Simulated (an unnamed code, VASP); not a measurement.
# Cross-check of TaC between VASP and the unnamed code

One calculation is typed for both programs; each brings its own data sets. How far apart do they land? The cell is taken from a series of runs on this material, whose earlier steps may have relaxed, scaled, displaced or heated it; both programs get it as it stands.

Program: the unnamed code. Level of theory: plane waves, with VASP 6.6.1 beside it; PBEsol. Results are calculated unless marked as measured.

### Step 1. Set-up

Symmetry: I4/mmm, No. 139, tetragonal system. The conventional cell has a = 3.152 Å, b = 3.152 Å, c = 4.306 Å, α = 90.00°, β = 90.00°, γ = 90.00°. Nearest to C lie 6 Ta at 2.15 to 2.23 Å. Ta has 6 C at 2.15 to 2.23 Å nearest. Farther neighbours are not listed.

### Step 2. VASP: zone-centre phonons, PBEsol

Second derivatives magnify differences that forces hide, and they need a tight electronic threshold.

Lines of VASP's logs that name or quote its potential files are left out.

Input file INCAR:

```
SYSTEM = TaC
PREC = Accurate
ENCUT = 600
EDIFF = 1E-08
NELM = 120
ISMEAR = 1
SIGMA = 0.2
LREAL = .FALSE.
ALGO = Normal
GGA = PS
NBANDS = 13
LASPH = .TRUE.
LORBIT = 11
LWAVE = .FALSE.
LCHARG = .FALSE.
ISIF = 2
IBRION = 8
GGA_COMPAT = .FALSE.
KPAR = 2
```

Input file POSCAR:

```
TaC
1.0
    0.0000000000      2.2285624646      2.1531685719
    2.2285624646      0.0000000000      2.1531685719
    2.2285624646      2.2285624646      0.0000000000
C Ta
1 1
Direct
    0.5000000000      0.5000000000      0.5000000000
    0.0000000000      0.0000000000      0.0000000000
```

Input file KPOINTS:

```
Automatic mesh
0
Gamma
16 16 16
0 0 0
```

PAW data sets: C and Ta_pv (PBE family, release 64).

The run is started by

```sh
> mpirun -np 2 vasp_std
```

Numbers of over 12 decimals in the logs are rounded to 6 here.

The program printed:

```text
[banner, memory and clock lines left out]
running    2 mpi-ranks, on    1 nodes
 distrk:  each k-point on    1 cores,    2 groups
 distr:  one band on    1 cores,    1 groups

 POSCAR found type information on POSCAR C Ta
 POSCAR found :  2 types and       2 ions
|                                                                             |
|               ----> ADVICE to this user running VASP <----                  |
|                                                                             |
|     You enforced a specific xc type in the INCAR file but a different       |
|     [... a line on the potential file left out ...]
|     I HOPE YOU KNOW WHAT YOU ARE DOING!                                     |
|                                                                             |

 LDA part: xc-table for (Slater+PW92), standard interpolation
 POSCAR, INCAR and KPOINTS ok, starting setup
 FFT: planning ... GRIDC
 FFT: planning ... GRID_SOFT
 FFT: planning ... GRID
 WAVECAR not read
 entering main loop
       N       E                     dE             d eps       ncg     rms          rms(c)
DAV:   1     0.882353627817E+02    0.88235E+02   -0.86515E+03  9074   0.127E+03
DAV:   2    -0.236038013870E+02   -0.11184E+03   -0.10669E+03 10907   0.322E+02
DAV:   3    -0.267035091222E+02   -0.30997E+01   -0.30624E+01 11161   0.473E+01
DAV:   4    -0.267258072017E+02   -0.22298E-01   -0.22292E-01 10024   0.430E+00
DAV:   5    -0.267259436120E+02   -0.13641E-03   -0.13641E-03 11111   0.317E-01    0.265E+01
DAV:   6    -0.235380363924E+02    0.31879E+01   -0.82148E+00 10563   0.261E+01    0.101E+01
DAV:   7    -0.235024114992E+02    0.35625E-01   -0.40464E-01 10534   0.498E+00    0.636E+00
DAV:   8    -0.234740254601E+02    0.28386E-01   -0.94179E-02 10759   0.230E+00    0.111E+00
DAV:   9    -0.234693291454E+02    0.46963E-02   -0.13135E-02 10569   0.735E-01    0.132E-01
DAV:  10    -0.234692848556E+02    0.44290E-04   -0.71779E-04 11248   0.327E-01    0.484E-02
DAV:  11    -0.234692580478E+02    0.26808E-04   -0.63404E-05 10804   0.833E-02    0.898E-03
DAV:  12    -0.234692579264E+02    0.12136E-06   -0.47606E-06 10844   0.209E-02    0.329E-03
DAV:  13    -0.234692575939E+02    0.33249E-06   -0.19657E-07 10944   0.360E-03    0.220E-03
DAV:  14    -0.234692575937E+02    0.25238E-09   -0.29116E-08  9449   0.156E-03
   1 F= -.23469258E+02 E0= -.23469358E+02  d E =0.300970E-03
 Linear response reoptimize wavefunctions to high precision
DAV:   1    -0.234692575917E+02    0.19716E-08   -0.80020E-10  7660   0.281E-04
DAV:   2    -0.234692575917E+02   -0.20464E-11   -0.13130E-10  4767   0.114E-04
 Linear response DOF=           4
 Linear response progress:
  Degree of freedom:   1/  4
       N       E                     dE             d eps       ncg     rms          rms(c)
RMM:   1    -0.123515278450E+00   -0.12352E+00    0.36336E-02 35822   0.212E+00
RMM:   2    -0.119594583901E+00    0.39207E-02   -0.32533E-03 27790   0.397E-01    0.150E-01
RMM:   3    -0.119912192217E+00   -0.31761E-03   -0.81720E-04 24512   0.179E-01    0.708E-02
RMM:   4    -0.120776175639E+00   -0.86398E-03   -0.44488E-04 25839   0.127E-01    0.164E-02
RMM:   5    -0.120804474706E+00   -0.28299E-04   -0.17093E-05 28958   0.320E-02    0.325E-03
RMM:   6    -0.120813943760E+00   -0.94691E-05   -0.13171E-06 28971   0.724E-03    0.112E-03
RMM:   7    -0.120805741997E+00    0.82018E-05   -0.15137E-07 29861   0.222E-03    0.218E-04
RMM:   8    -0.120807974945E+00   -0.22329E-05   -0.27188E-08 29929   0.716E-04    0.110E-04
RMM:   9    -0.120806656150E+00    0.13188E-05   -0.13633E-08 29055   0.291E-04    0.147E-05
RMM:  10    -0.120806581355E+00    0.74796E-07   -0.13725E-08 33102   0.898E-05    0.904E-06
RMM:  11    -0.120806680026E+00   -0.98671E-07   -0.79816E-09 30091   0.316E-05    0.197E-06
RMM:  12    -0.120806700086E+00   -0.20061E-07    0.12062E-09 31113   0.114E-05    0.119E-06
RMM:  13    -0.120806699069E+00    0.10178E-08   -0.21943E-09 23353   0.443E-06    0.747E-07
 first order change of Fermi-energy   0.10527E-03
 force on displaced ion       1 direction 1 : -12.169   0.000   0.000
 Linear response progress:
  Degree of freedom:   2/  4
       N       E                     dE             d eps       ncg     rms          rms(c)
RMM:   1    -0.127228511418E+00   -0.12723E+00    0.25783E-02 19713   0.227E+00
RMM:   2    -0.121851358817E+00    0.53772E-02   -0.38769E-03 15649   0.433E-01    0.162E-01
RMM:   3    -0.122161885571E+00   -0.31053E-03   -0.98440E-04 13796   0.198E-01    0.768E-02
RMM:   4    -0.123080996331E+00   -0.91911E-03   -0.49091E-04 14620   0.135E-01    0.185E-02
RMM:   5    -0.123137096658E+00   -0.56100E-04   -0.20731E-05 16035   0.357E-02    0.361E-03
RMM:   6    -0.123152668659E+00   -0.15572E-04   -0.17926E-06 16276   0.843E-03    0.150E-03
RMM:   7    -0.123144707773E+00    0.79609E-05   -0.17447E-07 16315   0.248E-03    0.238E-04
RMM:   8    -0.123147300906E+00   -0.25931E-05   -0.37017E-08 16681   0.790E-04    0.127E-04
RMM:   9    -0.123146066403E+00    0.12345E-05    0.59775E-10 16337   0.304E-04    0.146E-05
RMM:  10    -0.123146077390E+00   -0.10988E-07   -0.19173E-08 18311   0.921E-05    0.794E-06
RMM:  11    -0.123146111081E+00   -0.33691E-07    0.54363E-09 17477   0.285E-05    0.159E-06
RMM:  12    -0.123146122883E+00   -0.11801E-07    0.22282E-09 16024   0.110E-05    0.906E-07
RMM:  13    -0.123146122396E+00    0.48653E-09   -0.13819E-09 10871   0.486E-06    0.455E-07
 first order change of Fermi-energy   0.40058E-04
 force on displaced ion       1 direction 3 :   0.000   0.000 -18.869
 Linear response progress:
  Degree of freedom:   3/  4
       N       E                     dE             d eps       ncg     rms          rms(c)
RMM:   1    -0.142088002793E+00   -0.14209E+00    0.10728E+01 16680   0.263E+01
RMM:   2    -0.171012104118E+00   -0.28924E-01   -0.27353E-02 24764   0.160E+00    0.113E-01
RMM:   3    -0.170106416931E+00    0.90569E-03   -0.19221E-03 29920   0.337E-01    0.561E-02
RMM:   4    -0.169363475657E+00    0.74294E-03   -0.24152E-04 31865   0.121E-01    0.197E-02
RMM:   5    -0.169111328758E+00    0.25215E-03   -0.22035E-05 32400   0.280E-02    0.432E-03
RMM:   6    -0.169103343371E+00    0.79854E-05   -0.34266E-06 31025   0.981E-03    0.931E-04
RMM:   7    -0.169101558594E+00    0.17848E-05   -0.18421E-06 33354   0.321E-03    0.342E-04
RMM:   8    -0.169102143312E+00   -0.58472E-06   -0.78410E-07 32529   0.133E-03    0.104E-04
RMM:   9    -0.169103299393E+00   -0.11561E-05   -0.53206E-07 31251   0.631E-04    0.315E-05
RMM:  10    -0.169103606516E+00   -0.30712E-06   -0.30415E-07 33132   0.313E-04    0.118E-05
RMM:  11    -0.169103699611E+00   -0.93095E-07   -0.17270E-07 35086   0.161E-04    0.248E-06
RMM:  12    -0.169103747013E+00   -0.47402E-07   -0.88424E-08 32850   0.920E-05    0.146E-06
RMM:  13    -0.169103775618E+00   -0.28605E-07   -0.54951E-08 32844   0.546E-05    0.112E-06
RMM:  14    -0.169103815230E+00   -0.39612E-07   -0.29646E-08 30278   0.351E-05    0.168E-06
RMM:  15    -0.169103772939E+00    0.42291E-07   -0.19155E-08 28413   0.240E-05    0.147E-06
RMM:  16    -0.169103788954E+00   -0.16014E-07   -0.10676E-08 22877   0.140E-05    0.709E-07
RMM:  17    -0.169103790758E+00   -0.18042E-08   -0.81716E-09 14753   0.897E-06    0.720E-07
 first order change of Fermi-energy   0.21417E-04
 force on displaced ion       2 direction 1 : -12.166   0.000   0.000
 Linear response progress:
  Degree of freedom:   4/  4
       N       E                     dE             d eps       ncg     rms          rms(c)
RMM:   1    -0.136621346057E+00   -0.13662E+00    0.11204E+01  9415   0.268E+01
RMM:   2    -0.166967854931E+00   -0.30347E-01   -0.26536E-02 13904   0.158E+00    0.138E-01
RMM:   3    -0.165877996272E+00    0.10899E-02   -0.21121E-03 16527   0.365E-01    0.681E-02
RMM:   4    -0.165035867792E+00    0.84213E-03   -0.32014E-04 17461   0.144E-01    0.215E-02
RMM:   5    -0.164807049919E+00    0.22882E-03   -0.27517E-05 17933   0.319E-02    0.565E-03
RMM:   6    -0.164777406677E+00    0.29643E-04    0.22598E-06 17344   0.107E-02    0.109E-03
RMM:   7    -0.164771789508E+00    0.56172E-05    0.33941E-06 18338   0.353E-03    0.344E-04
RMM:   8    -0.164773253216E+00   -0.14637E-05   -0.40756E-07 18372   0.146E-03    0.107E-04
RMM:   9    -0.164774515655E+00   -0.12624E-05   -0.35953E-07 17385   0.722E-04    0.317E-05
RMM:  10    -0.164774779183E+00   -0.26353E-06   -0.23141E-07 18495   0.376E-04    0.166E-05
RMM:  11    -0.164774963243E+00   -0.18406E-06   -0.12947E-07 19144   0.201E-04    0.334E-06
RMM:  12    -0.164774943425E+00    0.19818E-07   -0.48820E-09 18022   0.115E-04    0.302E-06
RMM:  13    -0.164774912331E+00    0.31094E-07   -0.62671E-08 17305   0.702E-05    0.647E-06
RMM:  14    -0.164774937049E+00   -0.24718E-07   -0.26200E-08 15136   0.440E-05    0.566E-06
RMM:  15    -0.164774966904E+00   -0.29855E-07   -0.20239E-08 16218   0.296E-05    0.425E-06
RMM:  16    -0.164774999768E+00   -0.32864E-07   -0.14355E-08 16478   0.206E-05    0.255E-06
RMM:  17    -0.164775027196E+00   -0.27428E-07   -0.79171E-09 16286   0.145E-05    0.106E-06
RMM:  18    -0.164775043662E+00   -0.16466E-07   -0.56410E-09 15415   0.984E-06    0.234E-07
RMM:  19    -0.164775048615E+00   -0.49529E-08   -0.35740E-09  8271   0.643E-06    0.116E-07
 first order change of Fermi-energy   0.11267E-03
 force on displaced ion       2 direction 3 :   0.000   0.000 -18.865
 Linear response finished
```

Hardware: 2 MPI ranks of AMD EPYC 9R45 (Zen 5), shared host.

OUTCAR, selected parts (step 2):

```text
ion  position               nearest neighbor table
   1  0.500  0.500  0.500-   2 2.15   2 2.15   2 2.23   2 2.23   2 2.23   2 2.23
   2  0.000  0.000  0.000-   1 2.15   1 2.15   1 2.23   1 2.23   1 2.23   1 2.23

  LATTYP: Found a body centered tetragonal cell.
 ALAT       =     3.1516632620
 C/A-ratio  =     1.3663696867

 Subroutine GETGRP returns: Found 16 space group operations
 (whereof 16 operations were pure point group operations)

The static configuration has the point symmetry D_4h.

 Found    349 irreducible k-points:

   k-points           NKPTS =    349   k-points in BZ     NKDIM =    349   number of bands    NBANDS=     13

   dimension x,y,z NGX =    28 NGY =   28 NGZ =   28
   dimension x,y,z NGXF=    56 NGYF=   56 NGZF=   56

   ENCUT  =  600.0 eV  44.10 Ry    6.64 a.u.   6.19  6.19  6.29*2*pi/ulx,y,z

   NELECT =      15.0000    total number of electrons

 k-points in reciprocal lattice and weights: Automatic mesh
   0.00000000  0.00000000  0.00000000       0.000
   0.06250000  0.00000000  0.00000000       0.002
   0.12500000  0.00000000  0.00000000       0.002
   0.18750000  0.00000000  0.00000000       0.002
   0.25000000  0.00000000  0.00000000       0.002
   0.31250000  0.00000000  0.00000000       0.002
   0.37500000  0.00000000  0.00000000       0.002
   0.43750000  0.00000000  0.00000000       0.002
   0.50000000  0.00000000  0.00000000       0.001
[...]
-0.31250000  0.18750000  0.50000000       0.001
  -0.25000000  0.25000000  0.50000000       0.000

 average (electrostatic) potential at core
       1 -46.5790       2 -34.5501

  Total        0.1103776      0.1103776      3.7740249      0.0000000      0.0000000      0.0000000
  in kB        8.2686383      8.2686383    282.7207582      0.0000000      0.0000000      0.0000000
  external PRESSURE =      99.7526782 kB  Pullay stress =       0.0000000 kB

  energy-cutoff  :      600.00
  volume of cell :       21.39
      direct lattice vectors                 reciprocal lattice vectors
     0.000000000  2.228562465  2.153168572    -0.224359877  0.224359877  0.232215910
     2.228562465  0.000000000  2.153168572     0.224359877 -0.224359877  0.232215910
     2.228562465  2.228562465  0.000000000     0.224359877  0.224359877 -0.232215910

 POSITION                                       TOTAL-FORCE (eV/Angst)
 -----------------------------------------------------------------------------------
      2.22856      2.22856      2.15317         0.000000      0.000000      0.000000
      0.00000      0.00000      0.00000        -0.000000     -0.000000      0.000000
 -----------------------------------------------------------------------------------
    total drift:                                0.000000      0.000000      0.000000

 Eigenvectors and eigenvalues of the dynamical matrix
 ----------------------------------------------------

   1 f  =   20.234329 THz   127.136037 2PiTHz  674.944558 cm-1    83.682422 meV
             X         Y         Z           dx          dy          dz
      2.228562  2.228562  2.153169     0.000000    0.000000    0.968383
      0.000000  0.000000  0.000000     0.000000    0.000000   -0.249468

   2 f  =   16.249844 THz   102.100779 2PiTHz  542.036439 cm-1    67.203923 meV
             X         Y         Z           dx          dy          dz
      2.228562  2.228562  2.153169     0.968385    0.000000    0.000000
      0.000000  0.000000  0.000000    -0.249459    0.000000    0.000000

   3 f  =   16.249844 THz   102.100779 2PiTHz  542.036439 cm-1    67.203923 meV
             X         Y         Z           dx          dy          dz
      2.228562  2.228562  2.153169     0.000000    0.968385    0.000000
      0.000000  0.000000  0.000000     0.000000   -0.249459    0.000000

   4 f/i=    0.000513 THz     0.003223 2PiTHz    0.017110 cm-1     0.002121 meV
             X         Y         Z           dx          dy          dz
      2.228562  2.228562  2.153169     0.000000    0.000000   -0.249468
      0.000000  0.000000  0.000000     0.000000    0.000000   -0.968383

   5 f/i=    0.000560 THz     0.003521 2PiTHz    0.018690 cm-1     0.002317 meV
             X         Y         Z           dx          dy          dz
      2.228562  2.228562  2.153169     0.000000   -0.249459    0.000000
      0.000000  0.000000  0.000000     0.000000   -0.968385    0.000000

   6 f/i=    0.000560 THz     0.003521 2PiTHz    0.018690 cm-1     0.002317 meV
             X         Y         Z           dx          dy          dz
      2.228562  2.228562  2.153169    -0.249459    0.000000    0.000000
      0.000000  0.000000  0.000000    -0.968385    0.000000    0.000000

 ELASTIC MODULI CONTR FROM IONIC RELAXATION (kBar)
 Direction    XX          YY          ZZ          XY          YZ          ZX
 --------------------------------------------------------------------------------
 XX           0.0000      0.0000      0.0000      0.0000      0.0000      0.0000
 YY           0.0000      0.0000      0.0000      0.0000      0.0000      0.0000
 ZZ           0.0000      0.0000      0.0000      0.0000      0.0000      0.0000
 XY           0.0000      0.0000      0.0000      0.0000      0.0000      0.0000
 YZ           0.0000      0.0000      0.0000      0.0000      0.0000      0.0000
 ZX           0.0000      0.0000      0.0000      0.0000      0.0000      0.0000
 --------------------------------------------------------------------------------
```

This run has no spin polarisation. Its electron count is odd, so without a moment it is a metal by construction.

(Continued in part 2 of 2.)

[Lines on the potential files, build, host, timing and source positions are cut from VASP's logs without a mark.]

[Logs are printed without paths, hosts, clocks, repeated set-up lines and the standing remarks that a program may print on its own settings, such as how far it seeks lower states.]

[Hosts, paths, dates, database ids (printed as entryN), source tags and the programs' standing remarks are cut or masked in the printed files.]

[VASP runs that did not converge can be left out without a line of their own.]
